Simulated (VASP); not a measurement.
# ZrBrN (Pmmn) in VASP: G0W0 quasiparticle levels with PBEsol

Aim: the G0W0 quasiparticle levels of ZrBrN with PBEsol.

Everything below comes from runs of VASP 6.6.1. Logs are shortened: lines on timing, memory, paths and dates and some standing lists are left out, and cuts for length are marked.

## (1) The cell of the first run

Symmetry: Pmmn, No. 59, orthorhombic system. The conventional cell has a = 3.620 Å, b = 4.119 Å, c = 9.022 Å, α = 90.00°, β = 90.00°, γ = 90.00°. Within 2.8 Å of Zr (site symmetry mm2) lie 4 N at 2.15 Å and 2 Br at 2.77 Å. Within 3.7 Å of Br (site symmetry mm2) lie 2 Zr at 2.77 Å and 1 N at 3.25 Å and 2 Br at 3.62 Å. Within 2.8 Å of N (site symmetry mm2) lie 4 Zr at 2.15 Å and 4 N at 2.80 Å.

## (2) G0W0 quasiparticle levels, PBEsol

Input file POSCAR:

```
ZrBrN
1.0
    3.6197377800      0.0000000000      0.0000000000
    0.0000000000      4.1192916600      0.0000000000
    0.0000000000      0.0000000000      9.0223869100
Zr Br N
2 2 2
Direct
    0.5000000000      0.0000000000      0.9019942000
    0.0000000000      0.5000000000      0.0980058000
    0.5000000000      0.5000000000      0.3298596800
    0.0000000000      0.0000000000      0.6701403200
    0.5000000000      0.5000000000      0.9694877900
    0.0000000000      0.0000000000      0.0305122100
```

Input file INCAR.step1:

```
SYSTEM = ZrBrN
PREC = Accurate ; ENCUT = 500
EDIFF = 1E-8 ; ISMEAR = 0
SIGMA = 0.01 ; LREAL = .False.
LASPH = .True. ; NELM = 60
ALGO = Normal ; LWAVE = .True.
LCHARG = .False. ; GGA = PS
```

Input file INCAR.step2:

```
SYSTEM = ZrBrN
PREC = Accurate ; ENCUT = 500
EDIFF = 1E-8 ; ISMEAR = 0
SIGMA = 0.01 ; LREAL = .False.
LASPH = .True. ; NELM = 1
ALGO = Exact ; LWAVE = .True.
LCHARG = .False. ; GGA = PS
NBANDS = 329 ; LOPTICS = .True.
ISTART = 1
```

Input file INCAR.step3:

```
SYSTEM = ZrBrN
PREC = Accurate ; ENCUT = 500
EDIFF = 1E-8 ; ISMEAR = 0
SIGMA = 0.01 ; LREAL = .False.
LASPH = .True. ; ALGO = EVGW0
LWAVE = .False. ; LCHARG = .False.
GGA = PS ; NELMGW = 1
NBANDS = 329 ; ENCUTGW = 100.0
NOMEGA = 96 ; PRECFOCK = Fast
ISTART = 1 ; NBANDSGW = 32
OMEGAMAX = 30
```

Input file KPOINTS:

```
regular mesh
0
Gamma
  4 4 2
  0 0 0
```

Potentials or basis: VASP PAW PBE potentials, release 64 (Zr_sv_GW, Br_GW, N_GW).

Run with:

```bash
cat potpaw_PBE.64/Zr_sv_GW/POTCAR potpaw_PBE.64/Br_GW/POTCAR potpaw_PBE.64/N_GW/POTCAR > POTCAR
cp INCAR.step1 INCAR
mpirun -np 1 vasp_std > vasp.out
cp INCAR.step2 INCAR
mpirun -np 1 vasp_std > vasp.out
cp INCAR.step3 INCAR
mpirun -np 1 vasp_std > vasp.out
```

OUTCAR:

```text
SYSTEM = ZrBrN
   PREC = Accurate
   ENCUT = 500
   EDIFF = 1E-8
   ISMEAR = 0
   LREAL = .False.
   LASPH = .True.
   GGA = PS
   NELMGW = 1
   ENCUTGW = 100.0
   PRECFOCK = Fast
   ISTART = 1

 ion  position               nearest neighbor table
   1  0.500  0.000  0.902-   5 2.15   5 2.15   6 2.15   6 2.15
   2  0.000  0.500  0.098-   6 2.15   6 2.15   5 2.15   5 2.15
   3  0.500  0.500  0.330-
   4  0.000  0.000  0.670-
   5  0.500  0.500  0.969-   1 2.15   1 2.15   2 2.15   2 2.15
   6  0.000  0.000  0.031-   2 2.15   2 2.15   1 2.15   1 2.15

  LATTYP: Found a simple orthorhombic cell.
 ALAT       =     3.6197377800
 B/A-ratio  =     1.1380083062
 C/A-ratio  =     2.4925526263

  Lattice vectors:

 A1 = (   3.6197377800,   0.0000000000,   0.0000000000)
 A2 = (   0.0000000000,   4.1192916600,   0.0000000000)
 A3 = (   0.0000000000,   0.0000000000,   9.0223869100)

Analysis of symmetry for initial positions (statically):
=====================================================================
 Subroutine PRICEL returns:
 Original cell was already a primitive cell.

 Routine SETGRP: Setting up the symmetry group for a
 simple orthorhombic supercell.

 Subroutine GETGRP returns: Found  8 space group operations
 (whereof  4 operations were pure point group operations)
 out of a pool of  8 trial point group operations.

The static configuration has the point symmetry C_2v.
 The point group associated with its full space group is D_2h.

Analysis of symmetry for dynamics (positions and initial velocities):
=====================================================================
 Subroutine PRICEL returns:
 Original cell was already a primitive cell.

 Routine SETGRP: Setting up the symmetry group for a
 simple orthorhombic supercell.

 Subroutine GETGRP returns: Found  8 space group operations
 (whereof  4 operations were pure point group operations)
 out of a pool of  8 trial point group operations.

The dynamic configuration has the point symmetry C_2v.
 The point group associated with its full space group is D_2h.

 Subroutine INISYM returns: Found  8 space group operations
 (whereof  4 operations are pure point group operations),
 and found     1 'primitive' translations

----------------------------------------------------------------------------------------

                                     Primitive cell

  volume of cell :     134.5306

  direct lattice vectors                    reciprocal lattice vectors
     3.619737780  0.000000000  0.000000000     0.276263105  0.000000000  0.000000000
     0.000000000  4.119291660  0.000000000     0.000000000  0.242760184  0.000000000
     0.000000000  0.000000000  9.022386910     0.000000000  0.000000000  0.110835415

  length of vectors
     3.619737780  4.119291660  9.022386910     0.276263105  0.242760184  0.110835415

  position of ions in fractional coordinates (direct lattice)
     0.500000000  0.000000000  0.901994200
     0.000000000  0.500000000  0.098005800
     0.500000000  0.500000000  0.329859680
     0.000000000  0.000000000  0.670140320
     0.500000000  0.500000000  0.969487790
     0.000000000  0.000000000  0.030512210

  ion indices of the primitive-cell ions
   primitive index   ion index
                 1           1
                 2           2
                 3           3
                 4           4
                 5           5
                 6           6

----------------------------------------------------------------------------------------

 KPOINTS: regular mesh

Automatic generation of k-mesh.
 Grid dimensions read from file:
 generate k-points for:    4    4    2

 Generating k-lattice:

  Cartesian coordinates                     Fractional coordinates (reciprocal lattice)
     0.069065776  0.000000000  0.000000000     0.250000000  0.000000000  0.000000000
     0.000000000  0.060690046  0.000000000     0.000000000  0.250000000  0.000000000
     0.000000000  0.000000000  0.055417708     0.000000000  0.000000000  0.500000000

  Length of vectors
     0.069065776  0.060690046  0.055417708

  Shift w.r.t. Gamma in fractional coordinates (k-lattice)
     0.000000000  0.000000000  0.000000000

 Subroutine IBZKPT returns following result:
 ===========================================

 Found     18 irreducible k-points:

 Following reciprocal coordinates:
            Coordinates               Weight
  0.000000  0.000000  0.000000      1.000000
  0.250000  0.000000  0.000000      2.000000
  0.500000  0.000000  0.000000      1.000000
  0.000000  0.250000  0.000000      2.000000
  0.250000  0.250000  0.000000      4.000000
  0.500000  0.250000  0.000000      2.000000
[... 10 lines left out ...]
  0.250000  0.500000  0.500000      2.000000
  0.500000  0.500000  0.500000      1.000000
   k-points           NKPTS =     18   k-points in BZ     NKDIM =     32   number of bands    NBANDS=    329
   number of dos      NEDOS =    301   number of ions     NIONS =      6
   total plane-waves  NPLWV =  58800
   dimension x,y,z NGX =    28 NGY =   30 NGZ =   70
   dimension x,y,z NGXF=    56 NGYF=   60 NGZF=  140
   ions per type =               2   2   2
   NGX,Y,Z   is equivalent  to a cutoff of  12.86, 12.11, 12.90 a.u.
   NGXF,Y,Z  is equivalent  to a cutoff of  25.72, 24.21, 25.80 a.u.
 SYSTEM =  ZrBrN
   PREC   = accura    normal or accurate (medium, high low for compatibility)
   ISTART =      1    job   : 0-new  1-cont  2-samecut
   ICHARG =      0    charge: 1-file 2-atom 10-const
   ISPIN  =      1    spin polarized calculation?
   LNONCOLLINEAR =      F non collinear calculations
   LSORBIT =      F    spin-orbit coupling
   LASPH  =      T    aspherical Exc in radial PAW
   ENCUT  =  500.0 eV  36.75 Ry    6.06 a.u.   6.60  7.51 16.45*2*pi/ulx,y,z
   NELM   =     60;   NELMIN=  2; NELMDL=  0     # of ELM steps
   EDIFF  = 0.1E-07   stopping-criterion for ELM
   LREAL  =      F    real-space projection
   EDIFFG = 0.1E-06   stopping-criterion for IOM
   NSW    =      0    number of steps for IOM
   IBRION =     -1    ionic relax: 0-MD 1-quasi-New 2-CG
   NFREE  =      0    steps in history (QN), initial steepest desc. (CG)
   ISIF   =      0    stress and relaxation
   ISYM   =      3    0-nonsym 1-usesym 2-fastsym
   POTIM  = 0.5000    time-step for ionic-motion
   TEBEG  =    0.0;   TEEND  =   0.0 temperature during run
   PSTRESS=    0.0 pullay stress
   NELECT =      48.0000    total number of electrons
   NUPDOWN=      -1.0000    fix difference up-down
   EMIN   =  10.00;   EMAX   =-10.00  energy-range for DOS
   EFERMI =   0.00;   METHOD = LEGACY
   ISMEAR =     0;   SIGMA  =   0.01  broadening in eV -4-tet -1-fermi 0-gaus
   EFERMI_NEDOS =   21; number of points for ismear=-14 and -15
   IALGO  =     38    algorithm
   IMIX   =      4    mixing-type and parameters
     AMIX     =   0.40;   BMIX     =  1.00
     AMIX_MAG =   1.60;   BMIX_MAG =  1.00
  volume/ion in A,a.u.               =      22.42       151.31
  Fermi-wavevector in a.u.,A,eV,Ry     =   1.161132  2.194221 18.343745  1.348227
  Thomas-Fermi vector in A             =   2.297707
   LORBIT       =      0    0 simple, 1 ext, 2 COOP (PROOUT), +10 PAW based schemes
   GGA     = PS    functional components
   LHFCALC =     T    Hartree Fock is set to
   PRECFOCK=fast      Normal, Fast or Accurate (Low or Medium for compatibility)
   ENCUT4O =  -1.0   cutoff for four orbital integrals eV
   NKREDX  =     1    reduce k-point grid by
   NKREDY  =     1    reduce k-point grid by
   NKREDZ  =     1    reduce k-point grid by
   AEXX    =    1.0000 exact exchange contribution
   HFSCREEN=    0.0000 screening length (either q_TF or 0.3 A-1)
   HFSCREENC=   0.0000 screening length for correlation (either q_TF or 0.3 A-1)
   ENCUTFOCK=  -1.0 apply spherical cutoff to Coloumb kernel
   IVDW    =     0    specifies the selected vdW correction
   LEPSILON=     F    determine dielectric tensor
   LRPA    =     F    only Hartree local field effects (RPA)
   LRPAFORCE           =     F    calculate RPA forces
   ENCUTGW             = 100.0    cutoff for response function in eV
   ENCUTGWSOFT         =  80.0    soft cutoff for Coulomb kernel in GW response function in eV
   ENCUTLF             =  -1.0    cutoff for local field effects
   NELMGW              =     1    number of iterations in solving QP/BSE equation
   NELMHF              =     1    number of iterations in the inner HF iteration
   NKREDLFX            =     1    NKREDLFY  =   1   NKREDLFZ  =   1
 non-spin polarized calculation
 Gauss-broadening in eV      SIGMA  =   0.01
  energy-cutoff  :      500.00
  volume of cell :      134.53
 maximum number of plane-waves:      3432
 NGX is ok and might be reduce to    28
  NGX = 16; NGY = 18; NGZ = 40
   NGX = 13   NGY = 15   NGZ = 33
 maximum number of plane-waves:       320
 NGX is ok and might be reduce to    14

 QP shifts <psi_nk| G(iteration)W_0 |psi_nk>: iteration 1
 for sc-GW calculations column KS-energies equals QP-energies in previous step
 and V_xc(KS)=  KS-energies - (<T + V_ion + V_H > + <T+V_H+V_ion>^1  + <V_x>^1)

 k-point   1 :       0.0000    0.0000    0.0000
  band No.  KS-energies  QP-energies   sigma(KS)   V_xc(KS)     V^pw_x(r,r')   Z            occupation Imag(sigma)

      1     -45.5195     -46.4320     -22.0794     -20.5913     -34.2749       0.6133       2.0000       1.0649
      2     -45.4263     -46.3638     -22.1437     -20.6554     -34.2843       0.6299       2.0000       1.0975
      3     -23.8394     -24.8004     -20.5933     -19.2223     -27.5740       0.7009       2.0000       0.6356
      4     -23.7646     -24.8084     -20.7415     -19.2900     -27.7258       0.7192       2.0000       0.7816
      5     -23.6187     -24.6420     -20.8397     -19.4061     -27.7203       0.7138       2.0000       0.6766
      6     -23.5244     -24.5131     -20.8294     -19.4207     -27.5193       0.7018       2.0000       0.4963
[... 24 lines left out ...]
     31       7.9632       8.8549     -13.2730     -14.5018      -8.0339       0.7256       0.0000      -0.1736
     32       8.7002       9.3466     -10.2025     -11.0340      -5.9943       0.7774       0.0000      -0.1172

 k-point   2 :       0.2500    0.0000    0.0000
  band No.  KS-energies  QP-energies   sigma(KS)   V_xc(KS)     V^pw_x(r,r')   Z            occupation Imag(sigma)

      1     -45.4992     -46.4134     -22.0922     -20.6064     -34.2767       0.6153       2.0000       1.0717
      2     -45.4331     -46.3685     -22.1375     -20.6515     -34.2834       0.6295       2.0000       1.0946
      3     -23.8564     -24.8322     -20.5989     -19.2134     -27.6229       0.7043       2.0000       0.6705
      4     -23.7885     -24.7953     -20.6628     -19.2461     -27.6811       0.7107       2.0000       0.7377
      5     -23.7032     -24.7476     -20.7882     -19.3369     -27.7238       0.7197       2.0000       0.7524
      6     -23.4803     -24.4803     -20.8960     -19.4776     -27.5740       0.7050       2.0000       0.4984
[... 24 lines left out ...]
     31       8.1081       8.9350     -11.5443     -12.6169      -7.2867       0.7710       0.0000      -0.1114
     32       8.5003       9.4150     -12.3561     -13.5581      -7.6145       0.7610       0.0000      -0.1300
[... 538 lines left out ...]
     31       8.7658       9.7738     -13.4073     -14.7569      -8.5807       0.7469       0.0000      -0.1489
     32       8.7658       9.7738     -13.4073     -14.7569      -8.5807       0.7469       0.0000      -0.1489

 k-point  18 :       0.5000    0.5000    0.5000
  band No.  KS-energies  QP-energies   sigma(KS)   V_xc(KS)     V^pw_x(r,r')   Z            occupation Imag(sigma)

      1     -45.4565     -46.3839     -22.1182     -20.6367     -34.2805       0.6260       2.0000       1.0841
      2     -45.4565     -46.3839     -22.1182     -20.6367     -34.2805       0.6260       2.0000       1.0841
      3     -24.0195     -24.9850     -20.4532     -19.0920     -27.7691       0.7093       2.0000       0.8728
      4     -24.0195     -24.9850     -20.4532     -19.0920     -27.7691       0.7093       2.0000       0.8728
      5     -23.6221     -24.6192     -20.8047     -19.3794     -27.5528       0.6996       2.0000       0.5348
      6     -23.6221     -24.6192     -20.8047     -19.3794     -27.5528       0.6996       2.0000       0.5348
[... 24 lines left out ...]
     31       8.0098       9.0393     -13.4416     -14.7968      -8.7702       0.7597       0.0000      -0.1213
     32       8.0098       9.0393     -13.4416     -14.7968      -8.7702       0.7597       0.0000      -0.1213
```

Run time: 63 min. Hardware: 1 thread of AMD EPYC 9R45 (Zen 5), shared host; peak memory 4.5 GiB.

What came out:

* Quasiparticle gap: 2.77 eV
* Least direct quasiparticle gap: 2.77 eV
* Band gap of the starting levels on the mesh: 1.74 eV
* Least direct gap of the starting levels on the mesh: 1.74 eV

Caveat: the k points lie up to 0.43 Å⁻¹ apart; bands, screening cutoff and mesh are small and nothing is extrapolated, so the quasiparticle values aren't converged.
